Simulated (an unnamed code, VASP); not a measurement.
# GeH4 (P2_12_12_1): VASP beside the unnamed code

Aim: how closely do two programs agree when they are given the same cell, functional and k mesh? The cell is taken from a series of runs on this material, whose earlier steps may have relaxed, scaled, displaced or heated it; both programs get it as it stands.

Program: the unnamed code. Level of theory: plane waves, with VASP 6.6.1 beside it; PBE. Results are calculated unless marked as measured.

## Step 1: Set-up

It takes space group P2_12_12_1 (No. 19, orthorhombic). Conventional cell: a = 4.844 Å, b = 7.909 Å, c = 8.733 Å, α = 90.00°, β = 90.00°, γ = 90.00°. Nearest to Ge lie 4 H at 1.53 Å. Nearest to H lie 1 Ge at 1.53 Å. H has 1 Ge at 1.53 Å nearest. H has 1 Ge at 1.53 Å nearest. Farther neighbours are not listed.

## Step 2: VASP: relaxation of cell and atoms, PBE

The relaxed volume is the usual yardstick between codes: in a stiff, nearly cubic crystal its relative difference is about their pressure difference at one cell divided by the bulk modulus.

Lines of VASP's logs that name or quote its potential files are left out.

Input file INCAR:

```
SYSTEM = GeH4
PREC = Accurate
ENCUT = 500
EDIFF = 1E-07
NELM = 120
ISMEAR = -1
SIGMA = 0.01
LREAL = .FALSE.
ALGO = Normal
GGA = PE
NBANDS = 56
LORBIT = 11
LWAVE = .FALSE.
LCHARG = .FALSE.
ISIF = 3
IBRION = 2
NSW = 80
EDIFFG = -0.005
LASPH = .TRUE.
GGA_COMPAT = .FALSE.
NELMIN = 4
EFERMI = MIDGAP
KPAR = 4
```

Input file POSCAR:

```
GeH4
1.0
    4.8441750000      0.0000000000      0.0000000000
    0.0000000000      7.9088760000      0.0000000000
    0.0000000000      0.0000000000      8.7328210000
Ge H
4 16
Direct
    0.1486089995      0.5084379879      0.8561419901
    0.6486089995      0.9915620121      0.1438580099
    0.8513908973      0.0084379879      0.6438580099
    0.3513908973      0.4915620121      0.3561419901
    0.3695399113      0.3748369553      0.8232649850
    0.8695399113      0.1251630447      0.1767350149
    0.6304599854      0.8748369553      0.6767350150
    0.1304599854      0.6251630447      0.3232649850
    0.2915039197      0.6731060141      0.9028149953
    0.7915039197      0.8268939859      0.0971850047
    0.7084959771      0.1731060141      0.5971850047
    0.2084959771      0.3268939859      0.4028149953
    0.9772509251      0.5379630430      0.7109399986
    0.4772509251      0.9620369570      0.2890600014
    0.0227489717      0.0379630430      0.7890600014
    0.5227489717      0.4620369570      0.2109399986
    0.9581809080      0.4514459450      0.9864099756
    0.4581809080      0.0485540550      0.0135900244
    0.0418189888      0.9514459450      0.5135900244
    0.5418189888      0.5485540550      0.4864099756
```

Input file KPOINTS:

```
Automatic mesh
0
Gamma
6 4 3
0 0 0
```

PAW data sets: Ge_d and H (PBE family, release 64).

The run is started by

```sh
$ mpirun -np 4 vasp_std
```

Numbers of over 12 decimals in the logs are rounded to 6 here.

Log:

```text
[banner, memory and clock lines left out]
running    4 mpi-ranks, on    1 nodes
 distrk:  each k-point on    1 cores,    4 groups
 distr:  one band on    1 cores,    1 groups

 POSCAR found type information on POSCAR GeH
 POSCAR found :  2 types and      20 ions
|                                                                             |
|               ----> ADVICE to this user running VASP <----                  |
|                                                                             |
|     You have a (more or less) 'large supercell' and for larger cells it     |
|     might be more efficient to use real-space projection operators.         |
|     Therefore, try LREAL= Auto in the INCAR file.                           |
|     Mind: For very accurate calculation, you might also keep the            |
|     reciprocal projection scheme (i.e. LREAL=.FALSE.).                      |
|                                                                             |

 LDA part: xc-table for (Slater+PW92), standard interpolation
 POSCAR, INCAR and KPOINTS ok, starting setup
 FFT: planning ... GRIDC
 FFT: planning ... GRID_SOFT
 FFT: planning ... GRID
 WAVECAR not read
 entering main loop
       N       E                     dE             d eps       ncg     rms          rms(c)
DAV:   2     0.488562098929E+02   -0.60723E+03   -0.56664E+03  2720   0.670E+02
DAV:   3    -0.662863898763E+02   -0.11514E+03   -0.11442E+03  3032   0.171E+02
DAV:   4    -0.738449330749E+02   -0.75585E+01   -0.75482E+01  3296   0.511E+01
DAV:   5    -0.740512660215E+02   -0.20633E+00   -0.20630E+00  3152   0.859E+00    0.128E+01
DAV:   6    -0.713906632296E+02    0.26606E+01   -0.11262E+00  3208   0.481E+00    0.699E+00
DAV:   7    -0.701714808563E+02    0.12192E+01   -0.21162E+00  3104   0.418E+00    0.777E-01
DAV:   8    -0.702069832251E+02   -0.35502E-01   -0.15637E-01  3016   0.291E+00    0.281E-01
DAV:   9    -0.702131559234E+02   -0.61727E-02   -0.72860E-03  3120   0.612E-01    0.120E-01
DAV:  10    -0.702143899876E+02   -0.12341E-02   -0.12440E-03  3184   0.240E-01    0.498E-02
DAV:  11    -0.702147262717E+02   -0.33628E-03   -0.42482E-04  3024   0.158E-01    0.101E-02
DAV:  12    -0.702147365821E+02   -0.10310E-04   -0.16750E-05  3784   0.219E-02    0.380E-03
DAV:  13    -0.702147412912E+02   -0.47092E-05   -0.50605E-06  3008   0.120E-02    0.163E-03
DAV:  14    -0.702147414710E+02   -0.17975E-06   -0.37008E-07  3056   0.467E-03    0.418E-04
DAV:  15    -0.702147414041E+02    0.66868E-07   -0.36516E-08  2240   0.113E-03
   1 F= -.70214741E+02 E0= -.70214741E+02  d E =-.702147E+02
[... from here on, the cycles between the ionic steps are left out ...]
   2 F= -.70216870E+02 E0= -.70216870E+02  d E =-.212906E-02
   3 F= -.70217157E+02 E0= -.70217157E+02  d E =-.241569E-02
   4 F= -.70218575E+02 E0= -.70218575E+02  d E =-.141776E-02
   5 F= -.70218885E+02 E0= -.70218885E+02  d E =-.172752E-02
   6 F= -.70219280E+02 E0= -.70219280E+02  d E =-.395100E-03
   7 F= -.70219287E+02 E0= -.70219287E+02  d E =-.402734E-03
   8 F= -.70219346E+02 E0= -.70219346E+02  d E =-.583558E-04
   9 F= -.70219436E+02 E0= -.70219436E+02  d E =-.148927E-03
 curvature:  -2.41 expect dE=-0.178E-03 dE for cont linesearch -0.253E-05
 trial: gam= 0.84697 g(F)=  0.647E-04 g(S)=  0.918E-05 ort = 0.960E-05 (trialstep = 0.829E+00)
 search vector abs. value=  0.153E-03
 bond charge predicted
       N       E                     dE             d eps       ncg     rms          rms(c)
DAV:   1    -0.702194915774E+02   -0.55332E-04   -0.77375E-03  3784   0.505E-01    0.453E-02
DAV:   2    -0.702194852091E+02    0.63683E-05   -0.45154E-04  3544   0.172E-01    0.226E-02
DAV:   3    -0.702194735776E+02    0.11632E-04   -0.36198E-05  4048   0.378E-02    0.774E-03
DAV:   4    -0.702194721153E+02    0.14622E-05   -0.52284E-06  2952   0.157E-02    0.416E-03
DAV:   5    -0.702194715081E+02    0.60724E-06   -0.20433E-07  2432   0.237E-03    0.138E-03
DAV:   6    -0.702194713465E+02    0.16163E-06   -0.46716E-08  1720   0.182E-03    0.217E-04
DAV:   7    -0.702194713450E+02    0.14534E-08   -0.12960E-08  1624   0.108E-03
  10 F= -.70219471E+02 E0= -.70219471E+02  d E =-.350661E-04
 trial-energy change:   -0.000035  1 .order   -0.000034   -0.000068   -0.000001
 step:   0.8401(harm=  0.8408)  dis= 0.00050  next Energy=   -70.219471 (dE=-0.351E-04)
 reached required accuracy - stopping structural energy minimisation
```

Parts of OUTCAR (step 2):

```text
ion  position               nearest neighbor table
   1  0.149  0.508  0.856-   9 1.53   5 1.53  17 1.53  13 1.53
   2  0.649  0.992  0.144-  10 1.53   6 1.53  18 1.53  14 1.53
   3  0.851  0.008  0.644-  11 1.53   7 1.53  19 1.53  15 1.53
   4  0.351  0.492  0.356-  12 1.53   8 1.53  20 1.53  16 1.53
   5  0.370  0.375  0.823-   1 1.53
   6  0.870  0.125  0.177-   2 1.53
   7  0.630  0.875  0.677-   3 1.53
   8  0.130  0.625  0.323-   4 1.53
   9  0.292  0.673  0.903-   1 1.53
  10  0.792  0.827  0.097-   2 1.53
  11  0.708  0.173  0.597-   3 1.53
  12  0.208  0.327  0.403-   4 1.53
  13  0.977  0.538  0.711-   1 1.53
  14  0.477  0.962  0.289-   2 1.53
  15  0.023  0.038  0.789-   3 1.53
  16  0.523  0.462  0.211-   4 1.53
  17  0.958  0.451  0.986-   1 1.53
  18  0.458  0.049  0.014-   2 1.53
  19  0.042  0.951  0.514-   3 1.53
  20  0.542  0.549  0.486-   4 1.53

  LATTYP: Found a simple orthorhombic cell.
 ALAT       =     4.8441750000
 B/A-ratio  =     1.6326569540
 C/A-ratio  =     1.8027468042

 Subroutine GETGRP returns: Found  4 space group operations
 (whereof  1 operations were pure point group operations)

The static configuration has the point symmetry C_1 .
 The point group associated with its full space group is D_2 .

 Found     24 irreducible k-points:

   k-points           NKPTS =     24   k-points in BZ     NKDIM =     24   number of bands    NBANDS=     56

   dimension x,y,z NGX =    36 NGY =   60 NGZ =   64
   dimension x,y,z NGXF=    72 NGYF=  120 NGZF=  128

   ENCUT  =  500.0 eV  36.75 Ry    6.06 a.u.   8.83 14.42 15.92*2*pi/ulx,y,z

   NELECT =      72.0000    total number of electrons

 k-points in reciprocal lattice and weights: Automatic mesh
   0.00000000  0.00000000  0.00000000       0.014
   0.16666667  0.00000000  0.00000000       0.028
   0.33333333  0.00000000  0.00000000       0.028
   0.50000000  0.00000000  0.00000000       0.014
   0.00000000  0.25000000  0.00000000       0.028
   0.16666667  0.25000000  0.00000000       0.056
   0.33333333  0.25000000  0.00000000       0.056
   0.50000000  0.25000000  0.00000000       0.028
   0.00000000  0.50000000  0.00000000       0.014
[...]
0.33333333  0.50000000  0.33333333       0.056
   0.50000000  0.50000000  0.33333333       0.028

 average (electrostatic) potential at core
       1 -80.0414       2 -80.0414       3 -80.0414       4 -80.0414       5 -38.0262
       6 -38.0262       7 -38.0262       8 -38.0262       9 -38.0319      10 -38.0319
      11 -38.0319      12 -38.0319      13 -38.0356      14 -38.0356      15 -38.0356
      16 -38.0356      17 -38.0339      18 -38.0339      19 -38.0338      20 -38.0338

 E-fermi :  -1.7380

 k-point     1 :       0.0000    0.0000    0.0000
  band No.  band energies     occupation
    ...
     32      -4.8132      2.00000
     33      -4.7842      2.00000
     34      -4.7678      2.00000
     35      -4.7442      2.00000
     36      -4.6823      2.00000
     37       1.2064      0.00000
     38       2.2544      0.00000
     39       3.0235      0.00000
     40       3.3822      0.00000
     41       3.4642      0.00000
    ...

 k-point     2 :       0.1667    0.0000    0.0000
  band No.  band energies     occupation
    ...
     32      -4.9412      2.00000
     33      -4.8720      2.00000
     34      -4.8073      2.00000
     35      -4.7851      2.00000
     36      -4.7123      2.00000
     37       1.5530      0.00000
     38       2.1750      0.00000
     39       3.0716      0.00000
     40       3.0864      0.00000
     41       3.3518      0.00000
    ...

 k-point     3 :       0.3333    0.0000    0.0000
  band No.  band energies     occupation
    ...
     32      -5.0911      2.00000
     33      -5.0492      2.00000
     34      -4.9656      2.00000
     35      -4.8806      2.00000
     36      -4.8143      2.00000
     37       2.2559      0.00000
     38       2.3062      0.00000
     39       2.7002      0.00000
     40       2.7417      0.00000
     41       2.8055      0.00000
    ...

  Total        0.0348066     -0.0116492      0.0153311      0.0000000      0.0000000      0.0000000
  in kB        0.1662313     -0.0556348      0.0732191      0.0000000      0.0000000      0.0000000
  external PRESSURE =       0.0612718 kB  Pullay stress =       0.0000000 kB

  energy-cutoff  :      500.00
  volume of cell :      335.47
      direct lattice vectors                 reciprocal lattice vectors
     4.840446686  0.000000000  0.000000000     0.206592504  0.000000000  0.000000000
     0.000000000  7.942419319  0.000000000     0.000000000  0.125906221  0.000000000
     0.000000000  0.000000000  8.726129835     0.000000000  0.000000000  0.114598341

 POSITION                                       TOTAL-FORCE (eV/Angst)
 -----------------------------------------------------------------------------------
      0.72237      4.04328      7.47033         0.001580     -0.001257     -0.002543
      3.14259      7.87035      1.25580         0.001580      0.001257      0.002543
      4.11808      0.07207      5.61887        -0.001580     -0.001257      0.002543
      1.69785      3.89914      3.10726        -0.001580      0.001257     -0.002543
      1.78177      2.97116      7.19242        -0.001965      0.001040      0.001214
      4.20199      1.00005      1.53371        -0.001965     -0.001040     -0.001214
      3.05868      6.94237      5.89677         0.001965      0.001040     -0.001214
      0.63845      4.97126      2.82936         0.001965     -0.001040      0.001214
      1.41125      5.35237      7.87397        -0.000600     -0.001342     -0.002211
      3.83148      6.56126      0.85216        -0.000600      0.001342      0.002211
      3.42919      1.38116      5.21522         0.000600     -0.001342      0.002211
      1.00897      2.59005      3.51091         0.000600      0.001342     -0.002211
      4.72823      4.27652      6.20403         0.000742      0.000607      0.003268
      2.30801      7.63711      2.52210         0.000742     -0.000607     -0.003268
      0.11221      0.30531      6.88517        -0.000742      0.000607     -0.003268
      2.53244      3.66590      1.84096        -0.000742     -0.000607      0.003268
      4.64292      3.57624      8.60443        -0.001427      0.000565      0.002171
      2.22270      0.39497      0.12170        -0.001427     -0.000565     -0.002171
      0.19753      7.54745      4.48476         0.001427      0.000565     -0.002171
      2.61775      4.36618      4.24137         0.001427     -0.000565      0.002171
 -----------------------------------------------------------------------------------
    total drift:                                0.000102     -0.000063      0.000096

  FREE ENERGIE OF THE ION-ELECTRON SYSTEM (eV)
  ---------------------------------------------------
  free  energy   TOTEN  =       -70.2194713450 eV

  energy  without entropy=      -70.2194713450  energy(sigma->0) =      -70.21947135

 reached required accuracy - stopping structural energy minimisation

 total charge
# of ion       s       p       d       tot
------------------------------------------
    1        1.068   1.511  10.083  12.661
    2        1.068   1.511  10.083  12.661
    3        1.068   1.511  10.083  12.661
    4        1.068   1.511  10.083  12.661
    5        0.548   0.013   0.000   0.561
    6        0.548   0.013   0.000   0.561
    7        0.548   0.013   0.000   0.561
    8        0.548   0.013   0.000   0.561
    9        0.548   0.013   0.000   0.561
   10        0.548   0.013   0.000   0.561
   11        0.548   0.013   0.000   0.561
   12        0.548   0.013   0.000   0.561
   13        0.549   0.013   0.000   0.561
   14        0.549   0.013   0.000   0.561
   15        0.549   0.013   0.000   0.561
   16        0.549   0.013   0.000   0.561
   17        0.548   0.013   0.000   0.561
   18        0.548   0.013   0.000   0.561
   19        0.548   0.013   0.000   0.561
   20        0.548   0.013   0.000   0.561
--------------------------------------------------
tot         13.047   6.246  40.330  59.623

[... 3 further parts left out ...]
```

CONTCAR:

```
GeH4
   1.00000000000000
     4.8404466864975815    0.0000000000000000    0.0000000000000000
     0.0000000000000000    7.9424193192743697    0.0000000000000000
     0.0000000000000000    0.0000000000000000    8.7261298353279599
  Ge              H
     4    16
Direct
     0.1492361219439594    0.5090741045018069    0.8560871806670370
     0.6492361219439593    0.9909258954981931    0.1439128193329629
     0.8507637748560393    0.0090741045018069    0.6439128193329630
     0.3507637748560391    0.4909258954981931    0.3560871806670371
     0.3681000627890977    0.3740874779548568    0.8242398406998274
     0.8681000627890978    0.1259125220451433    0.1757601592001709
     0.6318998339109061    0.8740874779548565    0.6757601593001726
     0.1318998339109062    0.6259125220451435    0.3242398406998273
     0.2915544936729822    0.6738965619976958    0.9023444016419444
     0.7915544936729823    0.8261034380023042    0.0976555983580557
     0.7084454031270163    0.1738965619976956    0.5976555983580556
     0.2084454031270164    0.3261034380023044    0.4023444016419443
     0.9768172238951708    0.5384405432651103    0.7109714076279617
     0.4768172238951708    0.9615594567348897    0.2890285923720382
     0.0231826729048278    0.0384405432651103    0.7890285923720383
     0.5231826729048278    0.4615594567348898    0.2109714076279618
     0.9591924065161322    0.4502706462815738    0.9860538574859995
     0.4591924065161323    0.0497293537184262    0.0139461425140006
     0.0408074902838734    0.9502706462815739    0.5139461425140005
     0.5408074902838734    0.5497293537184261    0.4860538574859994
```

The run keeps the 4 symmetry operations of its start, so it cannot find a distortion of lower symmetry.

(Continued in part 2 of 2.)

[Lines on the potential files, build, host, timing and source positions are cut from VASP's logs without a mark.]

[Logs are printed without paths, hosts, clocks, repeated set-up lines and the standing remarks that a program may print on its own settings, such as how far it seeks lower states.]

[Hosts, paths, dates, database ids (printed as entryN), source tags and the programs' standing remarks are cut or masked in the printed files.]

[VASP runs that did not converge can be left out without a line of their own.]
